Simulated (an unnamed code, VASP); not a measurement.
# Te2Mo in two plane-wave programs, part 2 of 2

Wanted: the spread between two codes on one cell, functional and k mesh. The cell is taken from a series of runs on this material, whose earlier steps may have relaxed, scaled, displaced or heated it; both programs get it as it stands.

VASP 6.6.1 and the unnamed code.

So far: The starting structure; VASP: relaxation of cell and atoms, PBE with D3(BJ), spin-orbit coupling.

## (2) VASP: relaxation of cell and atoms, PBE with D3(BJ), spin-orbit coupling (continued)

Level of this step: PBE with D3(BJ), spin-orbit coupling, no spin polarisation; plane waves and PAW (Te, Mo_sv) (VASP).

Numbers of over 12 decimals in the logs are rounded to 6 here.

Parts of OUTCAR (step 2):

```text
ion  position               nearest neighbor table
   1  0.333  0.667  0.617-   6 2.72   6 2.72   6 2.72   3 3.63
   2  0.667  0.333  0.117-   5 2.72   5 2.72   5 2.72   4 3.63
   3  0.333  0.667  0.883-   6 2.72   6 2.72   6 2.72   1 3.63
   4  0.667  0.333  0.383-   5 2.72   5 2.72   5 2.72   2 3.63
   5  0.333  0.667  0.250-   2 2.72   4 2.72   2 2.72   4 2.72   2 2.72   4 2.72
   6  0.667  0.333  0.750-   1 2.72   3 2.72   1 2.72   3 2.72   1 2.72   3 2.72

  LATTYP: Found a hexagonal cell.
 ALAT       =     3.4964860000
 C/A-ratio  =     3.9191342393

 Subroutine GETGRP returns: Found 24 space group operations
 (whereof 12 operations were pure point group operations)

The static configuration has the point symmetry D_3d.
 The point group associated with its full space group is D_6h.

 Found     24 irreducible k-points:

   k-points           NKPTS =     24   k-points in BZ     NKDIM =     24   number of bands    NBANDS=     64

   dimension x,y,z NGX =    28 NGY =   28 NGZ =  100
   dimension x,y,z NGXF=    56 NGYF=   56 NGZF=  200

   ENCUT  =  500.0 eV  36.75 Ry    6.06 a.u.   6.37  6.37 24.98*2*pi/ulx,y,z

   NELECT =      52.0000    total number of electrons

 k-points in reciprocal lattice and weights: Automatic mesh
   0.00000000  0.00000000  0.00000000       0.006
   0.11111111 -0.00000000  0.00000000       0.037
   0.22222222 -0.00000000  0.00000000       0.037
   0.33333333  0.00000000  0.00000000       0.037
   0.44444444 -0.00000000  0.00000000       0.037
   0.11111111  0.11111111  0.00000000       0.037
   0.22222222  0.11111111  0.00000000       0.074
   0.33333333  0.11111111  0.00000000       0.074
   0.44444444  0.11111111  0.00000000       0.037
[...]
0.33333333  0.22222222  0.50000000       0.074
   0.33333333  0.33333333  0.50000000       0.012

 Edisp (eV)   -3.32452

 average (electrostatic) potential at core
       1 -85.7267       2 -85.7267       3 -85.7267       4 -85.7267       5 -72.9578
       6 -72.9578

 E-fermi :   8.9873

 k-point     1 :       0.0000    0.0000    0.0000
  band No.  band energies     occupation
    ...
     48       7.7464      1.00000
     49       8.4394      1.00000
     50       8.4394      1.00000
     51       8.6653      1.00000
     52       8.6653      1.00000
     53      11.1866      0.00000
     54      11.1866      0.00000
     55      11.3651      0.00000
     56      11.3651      0.00000
     57      11.4162      0.00000
    ...

 k-point     2 :       0.1111   -0.0000    0.0000
  band No.  band energies     occupation
    ...
     48       7.6194      1.00000
     49       8.4550      1.00000
     50       8.4550      1.00000
     51       8.5880      1.00000
     52       8.5880      1.00000
     53      10.8749      0.00000
     54      10.8749      0.00000
     55      10.9277      0.00000
     56      10.9277      0.00000
     57      11.0020      0.00000
    ...

 k-point     3 :       0.2222   -0.0000    0.0000
  band No.  band energies     occupation
    ...
     48       7.5353      1.00000
     49       7.8258      1.00000
     50       7.8258      1.00000
     51       8.0024      1.00000
     52       8.0024      1.00000
     53       9.9296      0.00000
     54       9.9296      0.00000
     55      10.3907      0.00000
     56      10.3907      0.00000
     57      10.5313      0.00000
    ...

 Edisp (eV)   -3.32541

  Total       0.01873     0.01873     0.02429    -0.00000    -0.00000     0.00000
  in kB       0.20698     0.20698     0.26842    -0.00000    -0.00000     0.00000
  external pressure =        0.23 kB  Pullay stress =        0.00 kB

  energy-cutoff  :      500.00
  volume of cell :      144.98
      direct lattice vectors                 reciprocal lattice vectors
     3.496684876  0.000000000 -0.000000000     0.285985165  0.165113650 -0.000000000
    -1.748342438  3.028217232  0.000000000    -0.000000000  0.330227300  0.000000000
     0.000000000 -0.000000000 13.692057718     0.000000000 -0.000000000  0.073035041

 POSITION                                       TOTAL-FORCE (eV/Angst)
 -----------------------------------------------------------------------------------
      0.00000      2.01881      8.45012         0.000000      0.000000     -0.003292
      1.74834      1.00941      1.60409         0.000000      0.000000     -0.003292
      0.00000      2.01881     12.08797        -0.000000     -0.000000      0.003292
      1.74834      1.00941      5.24194         0.000000     -0.000000      0.003292
      0.00000      2.01881      3.42301        -0.000000      0.000000     -0.000000
      1.74834      1.00941     10.26904         0.000000      0.000000     -0.000000
 -----------------------------------------------------------------------------------
    total drift:                               -0.001494      0.000001     -0.000000

  FREE ENERGIE OF THE ION-ELECTRON SYSTEM (eV)
  ---------------------------------------------------
  free  energy   TOTEN  =       -39.8337694281 eV

  energy  without entropy=      -39.8337694281  energy(sigma->0) =      -39.83376943

 reached required accuracy - stopping structural energy minimisation

 Spin-Orbit-Coupling matrix elements
 Ion:    1  E_soc:     -0.2010662
 Ion:    2  E_soc:     -0.2010662
 Ion:    3  E_soc:     -0.2010662
 Ion:    4  E_soc:     -0.2010662
 Ion:    5  E_soc:     -0.2053215
 Ion:    6  E_soc:     -0.2053215

 total charge
# of ion       s       p       d       tot
------------------------------------------
    1        1.387   1.978   0.066   3.431
    2        1.387   1.978   0.066   3.431
    3        1.387   1.978   0.066   3.431
    4        1.387   1.978   0.066   3.431
    5        2.254   6.148   3.995  12.398
    6        2.254   6.148   3.995  12.398
--------------------------------------------------
tot         10.056  20.207   8.257  38.520

 magnetization (x)
# of ion       s       p       d       tot
------------------------------------------
    1        0.000   0.000  -0.000  -0.000
    2       -0.000   0.000   0.000   0.000
    3        0.000   0.000   0.000   0.000
    4       -0.000  -0.000  -0.000  -0.000
    5       -0.000   0.000  -0.000  -0.000
    6       -0.000   0.000  -0.000  -0.000
--------------------------------------------------
tot         -0.000   0.000  -0.000   0.000

 magnetization (y)
# of ion       s       p       d       tot
------------------------------------------
    1        0.000   0.000   0.000   0.000
    2        0.000   0.000  -0.000  -0.000
    3        0.000   0.000  -0.000  -0.000
    4        0.000   0.000   0.000   0.000
    5       -0.000  -0.000   0.000  -0.000
    6       -0.000   0.000   0.000  -0.000
--------------------------------------------------
tot         -0.000   0.000  -0.000  -0.000

 magnetization (z)
# of ion       s       p       d       tot
------------------------------------------
    1        0.000   0.000   0.000   0.000
    2        0.000   0.000   0.000   0.000
    3        0.000   0.000   0.000   0.000
    4        0.000   0.000   0.000   0.000
    5        0.000   0.000   0.000   0.000
    6        0.000   0.000   0.000   0.000
--------------------------------------------------
tot          0.000   0.000   0.000   0.000

[... 3 further parts left out ...]
```

CONTCAR:

```
Te2Mo
   1.00000000000000
     3.4966848764678882    0.0000000000000000   -0.0000000000000000
    -1.7483424382339441    3.0282172319546174    0.0000000000000000
     0.0000000000000000   -0.0000000000000000   13.6920577177053229
  Te              Mo
     4     2
Direct
     0.3333334983000000    0.6666666666000012    0.6171546570005202
     0.6666668316999989    0.3333333332000024    0.1171546570005202
     0.3333334983000000    0.6666666666000012    0.8828453429994798
     0.6666668316999989    0.3333333332000024    0.3828453429994799
     0.3333334983000000    0.6666666666000012    0.2500000000000000
     0.6666668316999989    0.3333333332000024    0.7500000000000000
```

This run has no spin polarisation, so a moment on Mo, if there is one, isn't seen. The run keeps the 24 symmetry operations of its start, so it cannot find a distortion of lower symmetry.

## (3) the unnamed code: relaxation of cell and atoms, PBE with D3(BJ), spin-orbit coupling

The unnamed code runs on its PAW fully relativistic soft_1 files.

The same cell, functional and mesh now go to the unnamed code, which takes its cutoff from its data sets.

Contents of input.yaml:

```yaml
crystal:
  lattice:
    - [3.4964857224, 0.0, 0.0]
    - [-1.7482428612, 3.0280454596, 0.0]
    - [0.0, 0.0, 13.7031983582]
  atoms:
    - { symbol: Te, position: [0.3333333333, 0.6666666667, 0.6173688263] }
    - { symbol: Te, position: [0.6666666667, 0.3333333333, 0.1173688263] }
    - { symbol: Te, position: [0.3333333333, 0.6666666667, 0.8826311737] }
    - { symbol: Te, position: [0.6666666667, 0.3333333333, 0.3826311737] }
    - { symbol: Mo, position: [0.3333333333, 0.6666666667, 0.25] }
    - { symbol: Mo, position: [0.6666666667, 0.3333333333, 0.75] }
kpoints:
  mp_grid: { grid: [9, 9, 2] }
hamiltonian:
  xc: pbe
  dispersion: d3bj
  pseudopotentials: { kind: paw_fr, paw: { folder: soft_1 } }
scf:
  occupations: { method: fixed }
output:
  forces: true
  stress: true
  eigenvalues: true
magnetization:
  noncollinear: true
  spin_orbit: true
relax:
  adjacent_minimum: "off"
  f_tol: 0.001
  max_steps: 60
  cell: { stress_tol: 0.01 }
```

Launch:

```console
dft run input.yaml --threads 8 --pin off --max-ram 15360MiB --backend cpu --events-out ev --progress --plain --runs-dir out
```

What it wrote:

```text
Engine: dft, aarch64-unknown-linux-gnu
Pseudopotentials: kind: paw_fr
Pseudopotential: Te, paw, valence charge 16, recommended cutoff 420 eV (normal), soft_1/Te.paw
Pseudopotential: Mo, paw, valence charge 14, recommended cutoff 420 eV (normal), soft_1/Mo.paw
Functional definition: PBE
  parameter kappa = 0.804
  parameter beta = 0.066725
  exchange = pbe_x(kappa = kappa, mu = beta*pi^2/3)
  correlation = pbe_c(beta = beta)
non-collinear run that drives no moment, with spin-orbit: no starting moment large enough to seed its density (crystal.atoms[].spin), no starting occupations that ask for one, no magnetisation constraint and no magnetic field, so the semilocal B_xc is pinned to zero
Crystal: 6 atoms, lattice volume = 145.083 Å³
Basis set: ecut = 420 eV, 2835 PW (Γ), exchange–correlation on 48×48×192 points (8 copies of the dense FFT grid, shifted against one another)
Bands: 112, of which v1, the nominal top of the filled ones, is band 92 counted from 1 (91 counted from 0)
Symmetry: 24 space group operations + 24 with time reversal
Magnetic group: BNS 194.264 (UNI 1494), of the structure as read, at distance tolerance 5.3e-5 Å
k-points: 24 of 162
Projection manifold: j_resolved (fully-relativistic pseudo-atomic orbitals)
Non-local potential: Te, projectors of the file, resolved by j, l = 0: 2, l = 1: 4, l = 2: 4, l = 3: 2
Non-local potential: Mo, projectors of the file, resolved by j, l = 0: 3, l = 1: 4, l = 2: 4, l = 3: 2
PAW form: soft (Blöchl's): semilocal exchange-correlation on the pseudo side does not see the compensation charge
PAW one-centre angular grid: Te, 590 points (default); XC on 64 Gauss nodes
PAW one-centre angular grid: Mo, 590 points (default); XC on 64 Gauss nodes
Initial density: superposition of atomic densities (chi_scale 0.1, normalization cell, long waves kept (reshape's long-wave potential 0.01 eV rms))
Initial wavefunctions: pseudopotential atomic-orbital guess
Functional: x = pbe(κ = 0.804, μ = 0.219515), c = pbe(β = 0.066725)
SCF iter   1: F=—  HF=-37851.691699 eV  |F-HF|=—  |Δ(HF+E_count)|=         —  Δρ=5.50e-2  dr2=6.26e0  dr2_m=0.00e0 (ungated)  ethr=3.10e-3  |M|=0.00e0 ∫|m|=0.00e0 μB  |m|>n=0.0e0 m-floor=0.0e0 τ_xc=0.0e0  β_m=0.30  ⟨swp⟩=4.9  Hψ=5254  notcnv=0  defer=350
preconditioner: auto → Resta (q_TF=auto, 2.529 Å⁻¹)  ε∞=6.4  [insulator: Δε(μ)=0.638 eV  Ē_g=7.943 eV  n_scr=52 (ndim 8)  ℏωp=18.5 eV  f_vac=0.002  ε∞_Penn≈6.4]
spin=Noncollinear: Resta preconditioning applied to the charge; magnetization (m_x, m_y, m_z) channels mix plain (no charge-response kernel on spin).
SCF iter   2: F=—  HF=-37850.680792 eV  |F-HF|=—  |Δ(HF+E_count)|=    1.01e0  Δρ=2.72e-2  dr2=1.55e0  dr2_m=0.00e0 (ungated)  ethr=3.10e-3  |M|=0.00e0 ∫|m|=0.00e0 μB  |m|>n=0.0e0 m-floor=0.0e0 τ_xc=0.0e0  β_m=0.39  ⟨swp⟩=2.5  Hψ=1823  notcnv=0  defer=340
[...]
k-point 1: bands = [... 88 lower, 13.0240, 13.0240, 13.0240, 13.0240, 15.6363, 15.6363, 15.6363, 15.6363, ... 16 higher]
  k-point 2: bands = [... 88 lower, 12.8784, 12.8784, 12.9942, 12.9942, 15.2908, 15.2908, 15.3411, 15.3411, ... 16 higher]
  k-point 23: bands = [... 88 lower, 12.6976, 12.6976, 12.8984, 12.8984, 14.0471, 14.0471, 14.0861, 14.0861, ... 16 higher]
--- Relaxed structure (3 steps of the walk, 2 accepted, 1 SCFs on fresh bases) ---
  F+E_penalty+E_count = -37850.27259879 eV   max|allowed force component| = 3.860e-4 eV/Å   (the final SCF, on the basis selected at the relaxed cell)
  cell:  # Å, volume = 145.1416 Å³
    - [3.497807, 0.0, 0]
    - [-1.748903, 3.029189, 0]
    - [0, 0, 13.698394]
  atoms:
    - { symbol: Te, position: [0.333333, 0.666667, 0.617323] }
    - { symbol: Te, position: [0.666667, 0.333333, 0.117323] }
    - { symbol: Te, position: [0.333333, 0.666667, 0.882677] }
    - { symbol: Te, position: [0.666667, 0.333333, 0.382677] }
    - { symbol: Mo, position: [0.333333, 0.666667, 0.25] }
    - { symbol: Mo, position: [0.666667, 0.333333, 0.75] }
```

Wall time 45 s (8 threads of Arm Neoverse V2, shared host); peak memory 2 GiB.

## (4) Differences

Known differences besides the potentials themselves: spin-orbit coupling enters by fully relativistic files in the unnamed code and inside the spheres in VASP; fixed occupations in the unnamed code, narrow Gaussian smearing in VASP; the data sets hold 92 valence electrons in the unnamed code (on its PAW fully relativistic soft_1 files) and 52 in VASP; the cutoff is 420 eV in the unnamed code and 500 eV in VASP. Total energies have different zeros and are not compared.

Both answers:

```csv
quantity,unnamed code,VASP,difference
volume (Å³),145.14,144.98,+0.11 %
"edge a after relaxation, in the typed setting (Å)",3.498,3.497,+0.03 %
"edge c after relaxation, in the typed setting (Å)",13.698,13.692,+0.05 %
```

## (5) What came out

```json
{"difference in volume (relaxation of cell and atoms, PBE with D3(BJ), spin-orbit coupling)": "0.11 %"}
```

What this shows: The difference in volume is 0.11 % (relaxation of cell and atoms, PBE with D3(BJ), spin-orbit coupling), within the 1.2 % picked in this series as the mark of a large difference, as far as the stopping tolerances let one tell. The data sets hold unlike numbers of valence electrons (92 in the unnamed code and 52 in VASP), so part of the differences may come from the potentials. Such differences can come from data sets, numerical settings and the points named under the comparisons, not from the functional's error against experiment.

[Lines on the potential files, build, host, timing and source positions are cut from VASP's logs without a mark.]

[Logs are printed without paths, hosts, clocks, repeated set-up lines and the standing remarks that a program may print on its own settings, such as how far it seeks lower states.]

[Hosts, paths, dates, database ids (printed as entryN), source tags and the programs' standing remarks are cut or masked in the printed files.]

[VASP runs that did not converge can be left out without a line of their own.]
